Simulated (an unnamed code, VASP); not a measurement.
# Cross-check of K2S between VASP and the unnamed code

Aim: how closely do two programs agree when they are given the same cell, functional and k mesh? The cell is taken from a series of runs on this material, whose earlier steps may have relaxed, scaled, displaced or heated it; both programs get it as it stands.

Main program and level: unnamed code; plane waves, with VASP 6.6.1 beside it; BLYP.

**1. The starting structure**

Symmetry: Fm-3m, No. 225, cubic system. The conventional cell has a = 7.391 Å, b = 7.391 Å, c = 7.391 Å, α = 90.00°, β = 90.00°, γ = 90.00°. Nearest to K lie 4 S at 3.20 Å. S has 8 K at 3.20 Å nearest. Farther neighbours and most contacts between anions are not listed.

Structure file:

```cif
data_structure
_symmetry_space_group_name_H-M 'P 1'
_symmetry_Int_Tables_number 1
_cell_length_a 5.2262
_cell_length_b 5.2262
_cell_length_c 5.2262
_cell_angle_alpha 60.000
_cell_angle_beta 60.000
_cell_angle_gamma 60.000
_cell_volume 100.94
loop_
_atom_site_label
_atom_site_type_symbol
_atom_site_fract_x
_atom_site_fract_y
_atom_site_fract_z
_atom_site_occupancy
K1 K 0.25000 0.25000 0.25000 1
K2 K 0.75000 0.75000 0.75000 1
S3 S 0.00000 0.00000 0.00000 1
```

**2. VASP: relaxation of cell and atoms, BLYP**

The relaxed volume is the usual yardstick between codes: in a stiff, nearly cubic crystal its relative difference is about their pressure difference at one cell divided by the bulk modulus.

Lines of VASP's logs that name or quote its potential files are left out.

INCAR reads:

```
AGGAC    = 1.0          
AGGAX    = 1.0          
ALDAC    = 0.0          
ALDAX    = 1.0          
ALGO     = Normal         # electronic algorithm
EDIFF    = 1E-7           # SCF threshold, eV
EDIFFG   = -0.005         # ionic threshold
ENCUT    = 600            # plane-wave cutoff, eV
GGA      = B5             # functional
IBRION   = 2              # ionic algorithm
ISIF     = 3              # what is computed and relaxed
ISMEAR   = 0              # smearing method
LASPH    = T              # aspherical terms in the spheres
LCHARG   = F              # write CHGCAR
LREAL    = F              # projectors in reciprocal space
LWAVE    = F              # write WAVECAR
NELM     = 60             # most SCF steps
NSW      = 80             # ionic steps
PREC     = Accurate       # precision mode
SIGMA    = 0.02           # smearing width, eV
```

POSCAR reads:

```
K2S
1.0
    0.0000000000      3.6955000000      3.6955000000
    3.6955000000      0.0000000000      3.6955000000
    3.6955000000      3.6955000000      0.0000000000
K S
2 1
Direct
    0.2500000000      0.2500000000      0.2500000000
    0.7500000000      0.7500000000      0.7500000000
    0.0000000000      0.0000000000      0.0000000000
```

KPOINTS reads:

```
k-points
0
Gamma
  6 6 6
```

PAW data sets: K_sv and S (PBE family, release 64).

The run is started by

```bash
> mpirun -np 1 vasp_std > vasp.out
```

Numbers of over 12 decimals in the logs are rounded to 6 here.

The program printed:

```text
[banner, memory and clock lines left out]
POSCAR found type information on POSCAR K S
 POSCAR found :  2 types and       3 ions
|                                                                             |
|                                                                             |
|     You enforced a specific xc type in the INCAR file but a different       |
|     [... a line on the potential file left out ...]
|     I HOPE YOU KNOW WHAT YOU ARE DOING!                                     |
|                                                                             |

 LDA part: xc-table for (Slater(with rela. corr.)+VWN5), standard interpolation
 POSCAR, INCAR and KPOINTS ok, starting setup
 FFT: planning ... GRIDC
 FFT: planning ... GRID_SOFT
 FFT: planning ... GRID
 WAVECAR not read
 entering main loop
N       E                     dE             d eps       ncg     rms          rms(c)
DAV:   1     0.170015355895E+03    0.17002E+03   -0.11673E+04   512   0.143E+03
DAV:   2     0.214148891171E+01   -0.16787E+03   -0.16545E+03   600   0.359E+02
DAV:   3    -0.100180404020E+02   -0.12160E+02   -0.12140E+02   984   0.762E+01
DAV:   4    -0.102947190478E+02   -0.27668E+00   -0.27659E+00   696   0.112E+01
DAV:   5    -0.103115514236E+02   -0.16832E-01   -0.16832E-01   864   0.161E+00    0.565E+00
DAV:   6    -0.873217231686E+01    0.15794E+01   -0.48975E+00   608   0.940E+00    0.507E+00
DAV:   7    -0.864240233412E+01    0.89770E-01   -0.12580E+00   640   0.411E+00    0.421E+00
DAV:   8    -0.865054638537E+01   -0.81441E-02   -0.23451E-01   576   0.213E+00    0.684E-01
DAV:   9    -0.864424279667E+01    0.63036E-02   -0.70476E-02   584   0.932E-01    0.456E-01
DAV:  10    -0.864785117351E+01   -0.36084E-02   -0.67156E-03   512   0.392E-01    0.220E-01
DAV:  11    -0.864806069103E+01   -0.20952E-03   -0.20154E-03   568   0.166E-01    0.602E-02
DAV:  12    -0.864815636148E+01   -0.95670E-04   -0.71021E-04   672   0.834E-02    0.691E-02
DAV:  13    -0.864815192606E+01    0.44354E-05   -0.17583E-04   664   0.467E-02    0.772E-03
DAV:  14    -0.864815203607E+01   -0.11001E-06   -0.50652E-06   776   0.120E-02    0.295E-03
DAV:  15    -0.864815192387E+01    0.11220E-06   -0.24959E-07   568   0.253E-03    0.114E-03
DAV:  16    -0.864815191701E+01    0.68644E-08   -0.24468E-08   488   0.104E-03
   1 F= -.86481519E+01 E0= -.86481519E+01  d E =-.864815E+01
       N       E                     dE             d eps       ncg     rms          rms(c)
DAV:   1    -0.894910288485E+01   -0.30095E+00   -0.70044E+00   616   0.256E+01    0.452E+00
DAV:   2    -0.873719064590E+01    0.21191E+00   -0.74495E-01   752   0.721E+00    0.154E+00
DAV:   3    -0.867629839295E+01    0.60892E-01   -0.14074E-01   928   0.301E+00    0.144E+00
DAV:   4    -0.867523434128E+01    0.10641E-02   -0.13188E-02   944   0.531E-01    0.693E-01
DAV:   5    -0.867564901501E+01   -0.41467E-03   -0.11728E-02   960   0.578E-01    0.125E-01
DAV:   6    -0.867562853325E+01    0.20482E-04   -0.13189E-04   648   0.792E-02    0.101E-01
DAV:   7    -0.867562737859E+01    0.11547E-05   -0.99771E-05   736   0.740E-02    0.406E-02
DAV:   8    -0.867562423459E+01    0.31440E-05   -0.17758E-05   672   0.319E-02    0.117E-02
DAV:   9    -0.867562429836E+01   -0.63774E-07   -0.82564E-07   832   0.555E-03
   2 F= -.86756243E+01 E0= -.86756243E+01  d E =-.274724E-01
       N       E                     dE             d eps       ncg     rms          rms(c)
DAV:   1    -0.880889948346E+01   -0.13328E+00   -0.32498E+00   632   0.173E+01    0.295E+00
DAV:   2    -0.870859657121E+01    0.10030E+00   -0.34693E-01   752   0.489E+00    0.102E+00
DAV:   3    -0.868071963330E+01    0.27877E-01   -0.68299E-02   920   0.208E+00    0.932E-01
DAV:   4    -0.868055062328E+01    0.16901E-03   -0.52152E-03   960   0.322E-01    0.456E-01
DAV:   5    -0.868075983112E+01   -0.20921E-03   -0.50705E-03   944   0.375E-01    0.746E-02
DAV:   6    -0.868075901931E+01    0.81180E-06   -0.61612E-05   656   0.501E-02    0.680E-02
DAV:   7    -0.868076237710E+01   -0.33578E-05   -0.68576E-05   712   0.602E-02    0.357E-02
DAV:   8    -0.868075760042E+01    0.47767E-05   -0.23715E-05   624   0.304E-02    0.111E-02
DAV:   9    -0.868075742587E+01    0.17455E-06   -0.10230E-06   808   0.606E-03    0.902E-03
DAV:  10    -0.868075738183E+01    0.44041E-07   -0.16599E-06   648   0.683E-03    0.345E-03
DAV:  11    -0.868075731101E+01    0.70819E-07   -0.25328E-07   432   0.277E-03
   3 F= -.86807573E+01 E0= -.86807573E+01  d E =-.326054E-01
[... lines that VASP prints between these steps are left out, but for these:]
 reached required accuracy - stopping structural energy minimisation
```

OUTCAR, selected parts (step 2):

```text
 ion  position               nearest neighbor table
   1  0.250  0.250  0.250-   3 3.20   3 3.20   3 3.20   3 3.20   2 3.70   2 3.70   2 3.70   2 3.70
                             2 3.70   2 3.70
   2  0.750  0.750  0.750-   3 3.20   3 3.20   3 3.20   3 3.20   1 3.70   1 3.70   1 3.70   1 3.70
                             1 3.70   1 3.70
   3  0.000  0.000  0.000-   1 3.20   2 3.20   2 3.20   2 3.20   2 3.20   1 3.20   1 3.20   1 3.20

----------------------------------------------------------------------------------------

  volume of cell :     100.9368

  direct lattice vectors                    reciprocal lattice vectors
     0.000000000  3.695500000  3.695500000    -0.135299689  0.135299689  0.135299689
     3.695500000  0.000000000  3.695500000     0.135299689 -0.135299689  0.135299689
     3.695500000  3.695500000  0.000000000     0.135299689  0.135299689 -0.135299689

 Following reciprocal coordinates:
            Coordinates               Weight
  0.000000  0.000000  0.000000      1.000000
  0.166667  0.000000  0.000000      8.000000
  0.333333  0.000000  0.000000      8.000000
  0.500000  0.000000  0.000000      4.000000
  0.166667  0.166667  0.000000      6.000000
  0.333333  0.166667  0.000000     24.000000
  0.500000  0.166667  0.000000     24.000000
 -0.333333  0.166667  0.000000     24.000000
 -0.166667  0.166667  0.000000     12.000000
  0.333333  0.333333  0.000000      6.000000
  0.500000  0.333333  0.000000     24.000000
 -0.333333  0.333333  0.000000     12.000000
  0.500000  0.500000  0.000000      3.000000
  0.500000  0.333333  0.166667     24.000000
 -0.333333  0.333333  0.166667     24.000000
 -0.333333  0.500000  0.166667     12.000000
   k-points           NKPTS =     16   k-points in BZ     NKDIM =     16   number of bands    NBANDS=     16
   number of dos      NEDOS =    301   number of ions     NIONS =      3
   total plane-waves  NPLWV =  74088
   dimension x,y,z NGX =    42 NGY =   42 NGZ =   42
[...]
12      -0.2652      2.00000
     13       4.4421      0.00000
     14       4.4453      0.00000
     15       5.4334      0.00000
     16       5.4334      0.00000

 k-point     5 :       0.1667    0.1667    0.0000
  band No.  band energies     occupation
      1     -29.6276      2.00000
      2     -29.5750      2.00000
      3     -13.2930      2.00000
      4     -13.2930      2.00000
      5     -13.2200      2.00000
      6     -13.1753      2.00000
      7     -13.0778      2.00000
      8     -13.0778      2.00000
      9      -9.7422      2.00000
     10      -0.5956      2.00000
     11      -0.3286      2.00000
     12      -0.3286      2.00000
     13       2.7025      0.00000
     14       4.8957      0.00000
     15       5.3322      0.00000
     16       6.7675      0.00000

 k-point     6 :       0.3333    0.1667    0.0000
  band No.  band energies     occupation
      1     -29.6192      2.00000
      2     -29.5828      2.00000
      3     -13.2993      2.00000
      4     -13.2894      2.00000
      5     -13.2514      2.00000
      6     -13.1628      2.00000
      7     -13.0923      2.00000
      8     -13.0865      2.00000
      9      -9.6834      2.00000
     10      -0.7321      2.00000
     11      -0.3176      2.00000
     12      -0.2851      2.00000
     13       3.4676      0.00000
     14       4.7403      0.00000
     15       5.5278      0.00000
     16       5.9700      0.00000

 k-point     7 :       0.5000    0.1667    0.0000
  band No.  band energies     occupation
      1     -29.6060      2.00000
      2     -29.5956      2.00000
      3     -13.3231      2.00000
      4     -13.2693      2.00000
      5     -13.2578      2.00000
      6     -13.1351      2.00000
      7     -13.1216      2.00000
      8     -13.1103      2.00000
      9      -9.6382      2.00000
     10      -0.7414      2.00000
     11      -0.3583      2.00000
     12      -0.2545      2.00000
     13       3.9934      0.00000
     14       4.7632      0.00000
     15       5.5145      0.00000
     16       5.6519      0.00000

------------------------ aborting loop because EDIFF is reached ----------------------------------------

  FORCE on cell =-STRESS in cart. coord.  units (eV):
  Direction    XX          YY          ZZ          XY          YZ          ZX
  --------------------------------------------------------------------------------------
  augment     0.85864     0.85864     0.85864    -0.00000    -0.00000    -0.00000
  -------------------------------------------------------------------------------------
  Total       -0.0037565     -0.0037565     -0.0037565     -0.0000000     -0.0000000      0.0000000
  in kB       -0.0554156     -0.0554156     -0.0554156     -0.0000000     -0.0000000      0.0000000
  external PRESSURE =      -0.0554156 kB  Pullay stress =       0.0000000 kB

 VOLUME and BASIS-vectors are now :
 -----------------------------------------------------------------------------
  energy-cutoff  :      600.00
  volume of cell :      108.61
      direct lattice vectors                 reciprocal lattice vectors
    -0.000000000  3.786841740  3.786841740    -0.132036149  0.132036149  0.132036149
     3.786841740  0.000000000  3.786841740     0.132036149 -0.132036149  0.132036149
     3.786841740  3.786841740 -0.000000000     0.132036149  0.132036149 -0.132036149

 POSITION                                       TOTAL-FORCE (eV/Angst)
 -----------------------------------------------------------------------------------
      1.89342      1.89342      1.89342        -0.000000     -0.000000      0.000000
      5.68026      5.68026      5.68026         0.000000      0.000000      0.000000
      0.00000      0.00000      0.00000        -0.000000      0.000000     -0.000000
 -----------------------------------------------------------------------------------
    total drift:                               -0.000000     -0.000000     -0.000000

  FREE ENERGIE OF THE ION-ELECTRON SYSTEM (eV)
  ---------------------------------------------------
  free  energy   TOTEN  =        -8.6807573110 eV

  energy  without entropy=       -8.6807573110  energy(sigma->0) =       -8.68075731

 reached required accuracy - stopping structural energy minimisation

[... 9 further parts left out ...]
```

[end of part 1 of 2]

[Lines on the potential files, build, host, timing and source positions are cut from VASP's logs without a mark.]

[Logs are printed without paths, hosts, clocks, repeated set-up lines and the standing remarks that a program may print on its own settings, such as how far it seeks lower states.]

[Hosts, paths, dates, database ids (printed as entryN), source tags and the programs' standing remarks are cut or masked in the printed files.]

[VASP runs that did not converge can be left out without a line of their own.]
